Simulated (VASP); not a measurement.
# A single sheet of CrSBr: relaxation and electronic structure, part 3 of 3

How does a single sheet of CrSBr behave as a surface?

VASP 6.6.1; LDA, spin-polarised from a ferromagnetic start; plane waves and PAW (Br, Cr, S).

Still holding for the runs below: The magnetic state follows from one typed start and may not be the lowest.

So far. Step 2 (Relaxing the slab): The run ended after 9 ionic steps, 0.082 eV below its first step, once the forces on the free atoms met EDIFFG = -0.03. Step 3 (Vacuum level and density of states): The vacuum level lies 5.81 eV above the highest filled level at the upper face; both faces agree, as the slab has next to no dipole.

### Step 4. Tunnelling image, filled states within 1 eV

A partial density over this window, at constant height above the top atom, is the Tersoff-Hamann picture of a tunnelling image.

Input file INCAR:

```
SYSTEM = CrSBr
PREC = Normal
ENCUT = 300
EDIFF = 1E-05
NELM = 120
ISMEAR = 0
SIGMA = 0.05
LREAL = .FALSE.
ALGO = Fast
GGA = CA
NBANDS = 38
ISPIN = 2
MAGMOM = 0 0 3 3 0 0
LMAXMIX = 4
LWAVE = .FALSE.
LCHARG = .FALSE.
ISTART = 1
LPARD = .TRUE.
NBMOD = -2
EINT = -3.439 -2.419
LSEPB = .FALSE.
LSEPK = .FALSE.
```

Input file POSCAR:

```
CrSBr
1.0
    3.5404561400      0.0000000000      0.0000000000
    0.0000000000      4.7554718500      0.0000000000
    0.0000000000      0.0000000000     20.6079277397
Br Cr S
2 2 2
Direct
    0.5000000000      0.5000000000      0.6309741430
    0.0000000000      0.0000000000      0.3690258570
    0.0000000000      0.5000000000      0.5472152263
    0.5000000000      0.0000000000      0.4527847737
    0.0000000000      0.0000000000      0.5273183100
    0.5000000000      0.5000000000      0.4726816900
```

Input file KPOINTS:

```
Automatic mesh
0
Gamma
7 5 1
0 0 0
```

Potentials, in the order of the species: Br, Cr and S (LDA family, release 64).

The WAVECAR or CHGCAR of an earlier step is read.

Run with:

```bash
$ mpirun -np 2 vasp_std
```

Log:

```text
[banner, memory and clock lines left out]
running    2 mpi-ranks, on    1 nodes
 distrk:  each k-point on    2 cores,    1 groups
 distr:  one band on    1 cores,    2 groups

 POSCAR found type information on POSCAR BrCrS
 POSCAR found :  3 types and       6 ions
 LDA part: xc-table for (Slater(with rela. corr.)+CA(PZ))
 , standard interpolation
 found WAVECAR, reading the header
 POSCAR, INCAR and KPOINTS ok, starting setup
 FFT: planning ... GRIDC
 FFT: planning ... GRID_SOFT
 FFT: planning ... GRID
 reading WAVECAR
 the WAVECAR file was read successfully
Calculating partial charge density.
NDMOD =  -2
Energy range energy from INCAR:   -3.439  -2.419
No KPOINTS given: use all of them.

*****************************************************
* Parameters from pardens
*****************************************************

NBMOD is set to  -2
Selected energy range (EINT)   -3.4390  -2.4190
Selected all k-points to calculate charge density.
k-point no.    1; bands inside the range    6
  15  16  19  20  21  22
k-point no.    2; bands inside the range    6
  17  18  19  20  21  22
k-point no.    3; bands inside the range    5
  18  19  20  21  22
k-point no.    4; bands inside the range    5
  18  19  20  21  22
k-point no.    5; bands inside the range    5
  18  19  20  21  22
k-point no.    6; bands inside the range    5
  18  19  20  21  22
k-point no.    7; bands inside the range    5
  18  19  20  21  22
k-point no.    8; bands inside the range    4
  19  20  21  22
k-point no.    9; bands inside the range    4
  19  20  21  22
k-point no.   10; bands inside the range    6
  17  18  19  20  21  22
k-point no.   11; bands inside the range    6
  17  18  19  20  21  22
k-point no.   12; bands inside the range    4
  19  20  21  22
Finished calculating partial charge density.
VASP will stop now.
```

Run time: 1.6 s. Hardware: 2 MPI ranks of Intel Xeon 6975P-C (Granite Rapids), shared host.

Parts of OUTCAR (step 4):

```text
 Found     12 irreducible k-points:

   NELECT =      38.0000    total number of electrons

[... 9 parts as in an earlier step ...]
```

Local density of states in the window along a and b. Constant height, 2.5 Å above the top atom.

Values in units of 1e-4 e/Å³, 12 rows by 16 columns, each cell a mean:
```
0.2 0.2 0.2 0.2 0.2 0.3 0.3 0.4 0.4 0.3 0.3 0.3 0.2 0.2 0.2 0.2
0.2 0.2 0.3 0.3 0.4 0.4 0.5 0.5 0.5 0.5 0.5 0.4 0.3 0.3 0.2 0.2
0.3 0.3 0.4 0.5 0.6 0.7 0.8 0.8 0.8 0.8 0.7 0.6 0.5 0.4 0.4 0.3
0.5 0.5 0.6 0.7 0.8 1.0 1.1 1.1 1.2 1.1 1.0 0.9 0.8 0.6 0.5 0.5
0.6 0.6 0.7 0.9 1.0 1.2 1.3 1.4 1.4 1.3 1.2 1.1 0.9 0.8 0.7 0.6
0.6 0.7 0.8 0.9 1.1 1.2 1.4 1.4 1.4 1.4 1.3 1.2 1.0 0.8 0.7 0.7
0.6 0.7 0.8 0.9 1.1 1.2 1.3 1.4 1.4 1.4 1.3 1.1 1.0 0.8 0.7 0.6
0.6 0.6 0.7 0.8 1.0 1.1 1.2 1.3 1.3 1.3 1.2 1.0 0.9 0.7 0.6 0.6
0.4 0.5 0.5 0.6 0.8 0.9 1.0 1.1 1.1 1.0 1.0 0.8 0.7 0.6 0.5 0.4
0.3 0.3 0.4 0.4 0.5 0.6 0.7 0.7 0.7 0.7 0.6 0.6 0.5 0.4 0.3 0.3
0.2 0.2 0.2 0.3 0.3 0.4 0.4 0.5 0.5 0.4 0.4 0.3 0.3 0.2 0.2 0.2
0.2 0.2 0.2 0.2 0.2 0.3 0.3 0.3 0.3 0.3 0.3 0.3 0.2 0.2 0.2 0.2
```
Columns: along a (fractional) from 0 to 0.969; rows upwards: along b (fractional) from 0 to 0.975.

Partial charge density in the ca plane at fractional y = 0.000, with atoms of Br and Cr and S within 0.2 Å of it. It is the smooth field of the valence electrons, not physical close to the nuclei.

Ten steps, logarithmic in the rise over the least value, from '0' (0.0 Å⁻³) to '9' (1.5 Å⁻³), each cell a mean:
```
22222222222222333233333344343322222222222222
22222222222222333433344444333322222222222222
22222222222222233333477433332222222222222222
22222222222222222234799753322222222222222222
22222222222222222235899853322222222222222222
22222222222222223333588643322222222222222222
22222222222222333333355444333222222222222222
22222222222222333333333344333322222222222222
22222222222222332033323343244332222222222222
```
Columns run along c (16.0 Å, from fractional 0.07 to 0.85 of the cell), rows up along a (3.5 Å). Atoms in or near the plane, at fractional coordinates: Br at (0.37, 0.00), Cr at (0.45, 0.50), S at (0.53, 0.00).

Shared out to the nearest atoms, the partial charge density (by size) has 74 % on Cr; its largest share on one atom is 37 % (Cr4), and it takes 3 of the 6 atoms to pass 80 %.

Between its 5th and 95th percentile the partial density varies by a factor of 7.7, which sets the contrast of the image.

### Step 5. Tunnelling image, empty states within 1 eV

A partial density over this window, at constant height above the top atom, is the Tersoff-Hamann picture of a tunnelling image.

Edit INCAR of step 4 so:

```diff
@@ -19,3 +19,3 @@
 NBMOD = -2
-EINT = -3.439 -2.419
+EINT = -2.243 -1.223
 LSEPB = .FALSE.
```

POSCAR is that of step 4.

KPOINTS is that of step 4.

The run starts from files that an earlier step left in the folder.

Run with:

```bash
$ mpirun -np 2 vasp_std
```

Log:

```text
[banner, memory and clock lines left out]
 POSCAR found type information on POSCAR BrCrS
 POSCAR found :  3 types and       6 ions
 LDA part: xc-table for (Slater(with rela. corr.)+CA(PZ))
 , standard interpolation
 found WAVECAR, reading the header
 POSCAR, INCAR and KPOINTS ok, starting setup
 FFT: planning ... GRIDC
 FFT: planning ... GRID_SOFT
 FFT: planning ... GRID
 reading WAVECAR
 the WAVECAR file was read successfully
Calculating partial charge density.
NDMOD =  -2
Energy range energy from INCAR:   -2.243  -1.223
No KPOINTS given: use all of them.

NBMOD is set to  -2
Selected energy range (EINT)   -2.2430  -1.2230
Selected all k-points to calculate charge density.
k-point no.    1; bands inside the range    5
  17  18  19  23  24
k-point no.    2; bands inside the range    4
  17  18  23  24
k-point no.    3; bands inside the range    3
  17  23  24
k-point no.    4; bands inside the range    4
  17  18  23  24
k-point no.    5; bands inside the range    4
  17  18  19  23
k-point no.    6; bands inside the range    3
  17  18  23
k-point no.    7; bands inside the range    3
  17  18  23
k-point no.    8; bands inside the range    4
  17  18  23  24
k-point no.    9; bands inside the range    2
  17  18
k-point no.   10; bands inside the range    2
  17  18
k-point no.   11; bands inside the range    1
  17
k-point no.   12; bands inside the range    2
  17  18
Finished calculating partial charge density.
VASP will stop now.

[... 2 parts as in an earlier step ...]
```

It took 1.6 s on 2 MPI ranks.

OUTCAR, selected parts (step 5):

```text
   NELECT =      38.0000    total number of electrons

[... 9 parts as in an earlier step ...]

[... 1 further part left out ...]
```

Local density of states in the window along a and b. Constant height, 2.5 Å above the top atom.

Ten even steps from '_' (1.31 × 1e-5 e/Å³) to '@' (8.02 × 1e-5 e/Å³), each cell a mean:
```
______________________________......____________________________
__________________________..............________________________
__________________..............................________________
__________..........::::::::::::::::::::::::::..........________
..............::::::--------------------------::::::............
....::::::::::------========++++++++++========------::::::::::..
::::::::------======++++******************++++======------::::::
----------====++++++****##################****++++++====--------
----========++++****####%%%%%%%%%%%%%%%%%%####****++++========--
==========++++****####%%%%@@@@@@@@@@@@@@%%%%####****++++========
========++++++**####%%%%@@@@@@@@@@@@@@@@@@%%%%####**++++++======
========++++++****####%%%%@@@@@@@@@@@@@@%%%%####****++++++======
==========++++****####%%%%%%@@@@@@@@@@%%%%%%####****++++========
--------======++++****######%%%%%%%%%%######****++++======------
::::--------======++++******##########******++++======--------::
::::::::::------======++++++++++++++++++++++======------::::::::
..........::::::::------==================------::::::::........
______............::::::::--------------::::::::............____
______________............::::::::::::::............____________
______________________......................____________________
____________________________..........__________________________
________________________________________________________________
```
Columns: along a (fractional) from 0 to 0.969; rows upwards: along b (fractional) from 0 to 0.975.

Partial charge density in the ca plane at fractional y = 0.000, with atoms of Br and Cr and S within 0.2 Å of it. It is the smooth field of the valence electrons, not physical close to the nuclei.

Values in Å⁻³, 5 rows by 16 columns, each cell a mean:
```
0.00 0.00 0.00 0.00 0.00 0.00 0.01 0.01 0.01 0.01 0.02 0.02 0.00 0.00 0.00 0.00
0.00 0.00 0.00 0.00 0.00 0.00 0.00 0.01 0.13 0.14 0.01 0.00 0.00 0.00 0.00 0.00
0.00 0.00 0.00 0.00 0.00 0.00 0.00 0.01 0.42 0.43 0.02 0.00 0.00 0.00 0.00 0.00
0.00 0.00 0.00 0.00 0.00 0.00 0.00 0.01 0.06 0.06 0.02 0.01 0.00 0.00 0.00 0.00
0.00 0.00 0.00 0.00 0.00 0.00 0.01 0.00 0.00 0.01 0.02 0.03 0.00 0.00 0.00 0.00
```
Columns run along c (16.0 Å, from fractional 0.02 to 0.80 of the cell), rows up along a (3.5 Å). Atoms in or near the plane, at fractional coordinates: Br at (0.37, 0.00), Cr at (0.45, 0.50), S at (0.53, 0.00).

Shared out to the nearest atoms, the partial charge density (by size) has 77 % on Cr; its largest share on one atom is 39 % (Cr4), and it takes 3 of the 6 atoms to pass 80 %.

Between its 5th and 95th percentile the partial density varies by a factor of 5.3, which sets the contrast of the image.

### Step 6. Derived quantities

This step: slab, LDA; plane waves and PAW (VASP 6.6.1).

Derived from the runs above.

Numbers from this step:

```yaml
ionisation_potential_at_the_upper_face: 5.810 eV
```

### Step 7. Outcome

```yaml
ionisation_potential_of_the_slab: 5.81 eV
```

The ionisation potential is 5.81 eV at both faces. The atom that ends on top (Br) moved inwards by 0.10 Å, counted from the mean of all atoms. The largest moment is 2.88 μB. Semilocal band edges put the ionisation potential too low and the gap too small. The cell in the plane was kept as given and was not relaxed here. The slab has a gap, so the level below the vacuum is counted from the highest filled level.

[Lines on the potential files, build, host, timing and source positions are cut from VASP's logs without a mark.]

[Logs are printed without paths, hosts, clocks, repeated set-up lines and the standing remarks that a program may print on its own settings, such as how far it seeks lower states.]

[Hosts, paths, dates, database ids (printed as entryN), source tags and the programs' standing remarks are cut or masked in the printed files.]

[In band tables of VASP the shares of atoms and orbitals are scaled to a sum of 1 inside the atoms' spheres.]

[Runs that stopped without an error message from VASP are left out.]
